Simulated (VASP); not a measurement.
# TaTc (Pm-3m) in VASP: single point with PBEsol+D3(BJ)

Aim: the single point of TaTc with PBEsol+D3(BJ).

All numbers are computed with VASP 6.6.1; they aren't measurements. Logs are shortened: lines on timing, memory, paths and dates and some standing lists are left out, and cuts for length are marked.

### 1 The cell of the first run

It takes space group Pm-3m (No. 221, cubic). The conventional cell has a = 3.172 Å, b = 3.172 Å, c = 3.172 Å, α = 90.00°, β = 90.00°, γ = 90.00°. Within 3.6 Å of Ta (site symmetry m-3m) lie 8 Tc at 2.75 Å and 6 Ta at 3.17 Å. Within 3.6 Å of Tc (site symmetry m-3m) lie 8 Ta at 2.75 Å and 6 Tc at 3.17 Å.

### 2 Single point, PBEsol+D3(BJ)

The input, INCAR:

```
SYSTEM = TaTc
PREC = Accurate ; ENCUT = 500
EDIFF = 1E-6 ; ISMEAR = 0
SIGMA = 0.02 ; LREAL = .False.
LASPH = .True. ; NELM = 120
ALGO = Normal ; ISIF = 2
LWAVE = .False. ; LCHARG = .False.
GGA = PS ; IVDW = 12
NBANDS = 19 ; GGA_COMPAT = .False.
```

The input, KPOINTS:

```
Automatic mesh
0
Gamma
  7 7 7
  0 0 0
```

The input, POSCAR:

```
TaTc
1.0
    3.1720000000      0.0000000000      0.0000000000
    0.0000000000      3.1720000000      0.0000000000
    0.0000000000      0.0000000000      3.1720000000
Ta Tc
1 1
Direct
    0.0000000000      0.0000000000      0.0000000000
    0.5000000000      0.5000000000      0.5000000000
```

Potentials or basis: VASP PAW PBE potentials, release 64 (Ta_pv, Tc_pv).

The run is started by

```sh
cat potpaw_PBE.64/Ta_pv/POTCAR potpaw_PBE.64/Tc_pv/POTCAR > POTCAR
mpirun -np 1 vasp_std > vasp.out
```

OUTCAR:

```text
SYSTEM = TaTc
   PREC = Accurate
   ENCUT = 500
   EDIFF = 1E-6
   ISMEAR = 0
   LREAL = .False.
   LASPH = .True.
   NELM = 120
   ISIF = 2
   GGA = PS
   IVDW = 12
 IVDW          = 12

 ion  position               nearest neighbor table
   1  0.000  0.000  0.000-   2 2.75   2 2.75   2 2.75   2 2.75   2 2.75   2 2.75   2 2.75   2 2.75

   2  0.500  0.500  0.500-   1 2.75   1 2.75   1 2.75   1 2.75   1 2.75   1 2.75   1 2.75   1 2.75

  LATTYP: Found a simple cubic cell.
 ALAT       =     3.1720000000

  Lattice vectors:

 A1 = (   3.1720000000,   0.0000000000,   0.0000000000)
 A2 = (   0.0000000000,   3.1720000000,   0.0000000000)
 A3 = (   0.0000000000,   0.0000000000,   3.1720000000)

Analysis of symmetry for initial positions (statically):
=====================================================================
 Subroutine PRICEL returns:
 Original cell was already a primitive cell.

 Routine SETGRP: Setting up the symmetry group for a
 simple cubic supercell.

 Subroutine GETGRP returns: Found 48 space group operations
 (whereof 48 operations were pure point group operations)
 out of a pool of 48 trial point group operations.

The static configuration has the point symmetry O_h .

Analysis of symmetry for dynamics (positions and initial velocities):
=====================================================================
 Subroutine PRICEL returns:
 Original cell was already a primitive cell.

 Routine SETGRP: Setting up the symmetry group for a
 simple cubic supercell.

 Subroutine GETGRP returns: Found 48 space group operations
 (whereof 48 operations were pure point group operations)
 out of a pool of 48 trial point group operations.

The dynamic configuration has the point symmetry O_h .

 Subroutine INISYM returns: Found 48 space group operations
 (whereof 48 operations are pure point group operations),
 and found     1 'primitive' translations

----------------------------------------------------------------------------------------

                                     Primitive cell

  volume of cell :      31.9153

  direct lattice vectors                    reciprocal lattice vectors
     3.172000000  0.000000000  0.000000000     0.315258512  0.000000000  0.000000000
     0.000000000  3.172000000  0.000000000     0.000000000  0.315258512  0.000000000
     0.000000000  0.000000000  3.172000000     0.000000000  0.000000000  0.315258512

  length of vectors
     3.172000000  3.172000000  3.172000000     0.315258512  0.315258512  0.315258512

  position of ions in fractional coordinates (direct lattice)
     0.000000000  0.000000000  0.000000000
     0.500000000  0.500000000  0.500000000

  ion indices of the primitive-cell ions
   primitive index   ion index
                 1           1
                 2           2

----------------------------------------------------------------------------------------

 KPOINTS: Automatic mesh

Automatic generation of k-mesh.
 Grid dimensions read from file:
 generate k-points for:    7    7    7

 Generating k-lattice:

  Cartesian coordinates                     Fractional coordinates (reciprocal lattice)
     0.045036930  0.000000000  0.000000000     0.142857143  0.000000000  0.000000000
     0.000000000  0.045036930  0.000000000     0.000000000  0.142857143  0.000000000
     0.000000000  0.000000000  0.045036930     0.000000000  0.000000000  0.142857143

  Length of vectors
     0.045036930  0.045036930  0.045036930

  Shift w.r.t. Gamma in fractional coordinates (k-lattice)
     0.000000000  0.000000000  0.000000000

 Subroutine IBZKPT returns following result:
 ===========================================

 Found     20 irreducible k-points:

 Following reciprocal coordinates:
            Coordinates               Weight
  0.000000  0.000000  0.000000      1.000000
  0.142857  0.000000  0.000000      6.000000
  0.285714  0.000000  0.000000      6.000000
  0.428571  0.000000  0.000000      6.000000
  0.142857  0.142857  0.000000     12.000000
  0.285714  0.142857  0.000000     24.000000
[... 12 lines left out ...]
  0.428571  0.428571  0.285714     24.000000
  0.428571  0.428571  0.428571      8.000000
   k-points           NKPTS =     20   k-points in BZ     NKDIM =     20   number of bands    NBANDS=     19
   number of dos      NEDOS =    301   number of ions     NIONS =      2
   total plane-waves  NPLWV =  13824
   dimension x,y,z NGX =    24 NGY =   24 NGZ =   24
   dimension x,y,z NGXF=    48 NGYF=   48 NGZF=   48
   ions per type =               1   1
   NGX,Y,Z   is equivalent  to a cutoff of  12.58, 12.58, 12.58 a.u.
   NGXF,Y,Z  is equivalent  to a cutoff of  25.16, 25.16, 25.16 a.u.
 SYSTEM =  TaTc
   PREC   = accura    normal or accurate (medium, high low for compatibility)
   ISTART =      0    job   : 0-new  1-cont  2-samecut
   ICHARG =      2    charge: 1-file 2-atom 10-const
   ISPIN  =      1    spin polarized calculation?
   LNONCOLLINEAR =      F non collinear calculations
   LSORBIT =      F    spin-orbit coupling
   LASPH  =      T    aspherical Exc in radial PAW
   ENCUT  =  500.0 eV  36.75 Ry    6.06 a.u.   5.78  5.78  5.78*2*pi/ulx,y,z
   NELM   =    120;   NELMIN=  2; NELMDL= -5     # of ELM steps
   EDIFF  = 0.1E-05   stopping-criterion for ELM
   LREAL  =      F    real-space projection
   EDIFFG = 0.1E-04   stopping-criterion for IOM
   NSW    =      0    number of steps for IOM
   IBRION =     -1    ionic relax: 0-MD 1-quasi-New 2-CG
   NFREE  =      0    steps in history (QN), initial steepest desc. (CG)
   ISIF   =      2    stress and relaxation
   ISYM   =      2    0-nonsym 1-usesym 2-fastsym
   POTIM  = 0.5000    time-step for ionic-motion
   TEBEG  =    0.0;   TEEND  =   0.0 temperature during run
   PSTRESS=    0.0 pullay stress
   NELECT =      24.0000    total number of electrons
   NUPDOWN=      -1.0000    fix difference up-down
   EMIN   =  10.00;   EMAX   =-10.00  energy-range for DOS
   EFERMI =   0.00;   METHOD = LEGACY
   ISMEAR =     0;   SIGMA  =   0.02  broadening in eV -4-tet -1-fermi 0-gaus
   EFERMI_NEDOS =   21; number of points for ismear=-14 and -15
   IALGO  =     38    algorithm
   IMIX   =      4    mixing-type and parameters
     AMIX     =   0.40;   BMIX     =  1.00
     AMIX_MAG =   1.60;   BMIX_MAG =  1.00
  volume/ion in A,a.u.               =      15.96       107.69
  Fermi-wavevector in a.u.,A,eV,Ry     =   1.488717  2.813267 30.154286  2.216277
  Thomas-Fermi vector in A             =   2.601716
   LORBIT       =      0    0 simple, 1 ext, 2 COOP (PROOUT), +10 PAW based schemes
   GGA     = PS    functional components
   LHFCALC =     F    Hartree Fock is set to
   AEXX    =    0.0000 exact exchange contribution
   IVDW    =    12    specifies the selected vdW correction
   LEPSILON=     F    determine dielectric tensor
   LRPA    =     F    only Hartree local field effects (RPA)
 non-spin polarized calculation
 Gauss-broadening in eV      SIGMA  =   0.02
  energy-cutoff  :      500.00
  volume of cell :       31.92
 maximum number of plane-waves:       819
 NGX is ok and might be reduce to    24
   NGX = 11   NGY = 11   NGZ = 11

 number of electron      23.9999997 magnetization

 Free energy of the ion-electron system (eV)
  ---------------------------------------------------
  ext. energy  EPLUGINS =         0.00000000
  ---------------------------------------------------
  free energy    TOTEN  =       -24.73256985 eV

  energy without entropy =      -24.73124890  energy(sigma->0) =      -24.73190938

 E-fermi :   9.1083     XC(G=0): -13.3481

 val. band max:        9.1038008650   @ k =   0.4286   0.1429   0.0000
 cond. band min:       9.1109555177   @ k =   0.4286   0.4286   0.0000
 fundamental gap:      0.0071546527
 Fermi energy:         9.1082598209

 k-point     1 :       0.0000    0.0000    0.0000
  band No.  band energies     occupation
      1     -29.5365      2.00000
      2     -29.5365      2.00000
      3     -29.5365      2.00000
      4     -25.1542      2.00000
      5     -25.1542      2.00000
      6     -25.1542      2.00000
[... 11 lines left out ...]
     18      17.9457      0.00000
     19      17.9457      0.00000

 k-point     2 :       0.1429    0.0000    0.0000
  band No.  band energies     occupation
      1     -29.5616      2.00000
      2     -29.5277      2.00000
      3     -29.5277      2.00000
      4     -25.2254      2.00000
      5     -25.1597      2.00000
      6     -25.1597      2.00000
[... 11 lines left out ...]
     18      16.6934      0.00000
     19      19.7935      0.00000

 k-point     3 :       0.2857    0.0000    0.0000
  band No.  band energies     occupation
      1     -29.6173      2.00000
      2     -29.5078      2.00000
      3     -29.5078      2.00000
      4     -25.3827      2.00000
      5     -25.1723      2.00000
      6     -25.1723      2.00000
[... 11 lines left out ...]
     18      14.7164      0.00000
     19      22.7475      0.00000

 k-point     4 :       0.4286    0.0000    0.0000
  band No.  band energies     occupation
      1     -29.6613      2.00000
      2     -29.4917      2.00000
      3     -29.4917      2.00000
      4     -25.5062      2.00000
      5     -25.1825      2.00000
      6     -25.1825      2.00000
[... 11 lines left out ...]
     18      14.0893      0.00000
     19      22.7401      0.00000

 k-point     5 :       0.1429    0.1429    0.0000
  band No.  band energies     occupation
      1     -29.5710      2.00000
      2     -29.5416      2.00000
      3     -29.5199      2.00000
      4     -25.2503      2.00000
      5     -25.1988      2.00000
      6     -25.1630      2.00000
[... 11 lines left out ...]
     18      17.6678      0.00000
     19      18.9978      0.00000

 k-point     6 :       0.2857    0.1429    0.0000
  band No.  band energies     occupation
      1     -29.6243      2.00000
      2     -29.5406      2.00000
      3     -29.5024      2.00000
      4     -25.3742      2.00000
      5     -25.2162      2.00000
      6     -25.1707      2.00000
[... 11 lines left out ...]
     18      15.7251      0.00000
     19      21.2074      0.00000

 k-point     7 :       0.4286    0.1429    0.0000
  band No.  band energies     occupation
      1     -29.6709      2.00000
      2     -29.5355      2.00000
      3     -29.4882      2.00000
      4     -25.4800      2.00000
      5     -25.2211      2.00000
      6     -25.1769      2.00000
[... 11 lines left out ...]
     18      14.3309      0.00000
     19      22.6043      0.00000

 k-point     8 :       0.2857    0.2857    0.0000
  band No.  band energies     occupation
      1     -29.6496      2.00000
      2     -29.6041      2.00000
      3     -29.4901      2.00000
      4     -25.3734      2.00000
      5     -25.2946      2.00000
      6     -25.1672      2.00000
[... 168 lines left out ...]
 k-point    16 :       0.4286    0.4286    0.1429
  band No.  band energies     occupation
      1     -29.6981      2.00000
      2     -29.6924      2.00000
      3     -29.5063      2.00000
      4     -25.3936      2.00000
      5     -25.3824      2.00000
      6     -25.2115      2.00000
[... 11 lines left out ...]
     18      16.1524      0.00000
     19      19.1420      0.00000

 k-point    17 :       0.2857    0.2857    0.2857
  band No.  band energies     occupation
      1     -29.6113      2.00000
      2     -29.6075      2.00000
      3     -29.6075      2.00000
      4     -25.3318      2.00000
      5     -25.3318      2.00000
      6     -25.3267      2.00000
[... 11 lines left out ...]
     18      18.9504      0.00000
     19      20.3462      0.00000

 k-point    18 :       0.4286    0.2857    0.2857
  band No.  band energies     occupation
      1     -29.6731      2.00000
      2     -29.6139      2.00000
      3     -29.5838      2.00000
      4     -25.4175      2.00000
      5     -25.3529      2.00000
      6     -25.3043      2.00000
[... 11 lines left out ...]
     18      17.6932      0.00000
     19      19.5304      0.00000

 k-point    19 :       0.4286    0.4286    0.2857
  band No.  band energies     occupation
      1     -29.6645      2.00000
      2     -29.6631      2.00000
      3     -29.5786      2.00000
      4     -25.4194      2.00000
      5     -25.4172      2.00000
      6     -25.3373      2.00000
[... 11 lines left out ...]
     18      18.1690      0.00000
     19      18.6172      0.00000

 k-point    20 :       0.4286    0.4286    0.4286
  band No.  band energies     occupation
      1     -29.6433      2.00000
      2     -29.6347      2.00000
      3     -29.6347      2.00000
      4     -25.4456      2.00000
      5     -25.4456      2.00000
      6     -25.4310      2.00000
[... 11 lines left out ...]
     18      18.2018      0.00000
     19      19.3357      0.00000

------------------------ aborting loop because EDIFF is reached ----------------------------------------

 Edisp (eV)   -1.36225

 E8    (eV) :    -0.9805

  FORCE on cell =-STRESS in cart. coord.  units (eV):
  Direction    XX          YY          ZZ          XY          YZ          ZX
  --------------------------------------------------------------------------------------
  -------------------------------------------------------------------------------------
  Total      -2.24284    -2.24284    -2.24284    -0.00000     0.00000    -0.00000
  in kB    -112.59239  -112.59239  -112.59239    -0.00000     0.00000    -0.00000
  external pressure =     -112.59 kB  Pullay stress =        0.00 kB

 VOLUME and BASIS-vectors are now :
 -----------------------------------------------------------------------------
  energy-cutoff  :      500.00
  volume of cell :       31.92
      direct lattice vectors                 reciprocal lattice vectors
     3.172000000  0.000000000  0.000000000     0.315258512  0.000000000  0.000000000
     0.000000000  3.172000000  0.000000000     0.000000000  0.315258512  0.000000000
     0.000000000  0.000000000  3.172000000     0.000000000  0.000000000  0.315258512

 POSITION                                       TOTAL-FORCE (eV/Angst)
 -----------------------------------------------------------------------------------
      0.00000      0.00000      0.00000         0.000000      0.000000      0.000000
      1.58600      1.58600      1.58600         0.000000      0.000000      0.000000
 -----------------------------------------------------------------------------------
    total drift:                                0.000000      0.000000     -0.000000

  FREE ENERGIE OF THE ION-ELECTRON SYSTEM (eV)
  ---------------------------------------------------
  free  energy   TOTEN  =       -26.0948190488 eV

  energy  without entropy=      -26.0934980914  energy(sigma->0) =      -26.09415857
```

Wall time 17 s (1 thread of Intel Xeon 8259CL, shared host); peak memory 0.15 GiB.

What came out:

```yaml
Free_energy: -26.0948 eV
Pressure: -11.3 GPa
Band_gap_on_the_k_mesh: zero (band 12 reaches 9.61 eV, above the bottom of band 13 at 9.10 eV)
Dispersion_energy_per_atom: -0.681 eV
```

Caveat: the PAW data sets were made with another functional, which shifts forces and pressure a little; spin-orbit coupling is left out, which moves the levels of the heavy elements; pairwise dispersion overbinds metals, which lowers pressure and volume.
